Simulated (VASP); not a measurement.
SrB6: relaxation of the atoms with r2SCAN

SrB6:

```xyz
7
Lattice="4.2430 0.0000 0.0000 0.0000 4.2430 0.0000 0.0000 0.0000 4.2430" Properties=species:S:1:pos:R:3 pbc="T T T"
Sr    0.0000    0.0000    0.0000
B     2.1215    2.1215    0.8629
B     2.1215    2.1215    3.3801
B     0.8629    2.1215    2.1215
B     3.3801    2.1215    2.1215
B     2.1215    0.8629    2.1215
B     2.1215    3.3801    2.1215
```

```
Program                : VASP 6.6.1
Task                   : relaxation of the atoms
Functional             : r2SCAN
Potentials or basis    : VASP PAW PBE potentials, release 64 (Sr_sv, B)
Cutoff                 : 520 eV
k mesh                 : 8 × 8 × 8
Occupations            : fermi-dirac, width 0.02 eV
Spin                   : no spin polarisation
Dipole correction      : no
Further INCAR settings : ALGO = Normal; EDIFF = 1e-07; IBRION = 2; EDIFFG = -0.01; NSW = 50
```

```
Energy gained by relaxing : 0.3 meV/atom
Ionic steps               : 3
Pressure after relaxing   : -5.2 GPa
Band gap on the k mesh    : 0.12 eV
```

The path:
```
step  energy change (eV)  largest force (eV/Å)  pressure (GPa)
   1              0.0000                0.2013           -5.51
   2              0.0033                0.3171           -4.81
   3             -0.0023                0.0000           -5.25
```

Final structure:
```cif
data_structure
_symmetry_space_group_name_H-M 'P 1'
_symmetry_Int_Tables_number 1
_cell_length_a 4.2430
_cell_length_b 4.2430
_cell_length_c 4.2430
_cell_angle_alpha 90.000
_cell_angle_beta 90.000
_cell_angle_gamma 90.000
_cell_volume 76.39
loop_
_atom_site_label
_atom_site_type_symbol
_atom_site_fract_x
_atom_site_fract_y
_atom_site_fract_z
_atom_site_occupancy
Sr1 Sr 0.00000 0.00000 0.00000 1
B1 B 0.50000 0.50000 0.20427 1
B2 B 0.50000 0.50000 0.79573 1
B3 B 0.20427 0.50000 0.50000 1
B4 B 0.79573 0.50000 0.50000 1
B5 B 0.50000 0.20427 0.50000 1
B6 B 0.50000 0.79573 0.50000 1
```

Levels at points of the mesh, in eV from the valence-band top:
```
           k point  band 12  band 13  band 14  band 15  band 16  band 17
(0.00, 0.00, 0.00)    -0.35    -0.35    -0.35     2.95     2.95     2.95
(0.50, 0.00, 0.00)    -2.21    -1.72     0.00     0.12     3.75     3.75
(0.50, 0.50, 0.00)    -2.71    -1.42    -1.42     3.54     3.54     5.36
(0.50, 0.50, 0.50)    -1.03    -1.03    -1.03     5.32     5.91     6.95
```

Run time: 2.1 min on 1 thread of Intel(R) Xeon(R) 6975P-C (Granite Rapids), on a shared host, peak memory 0.21 GiB.

Caveat: the PAW data sets were made with another functional, which shifts forces and pressure a little. A k mesh can miss the band edges.
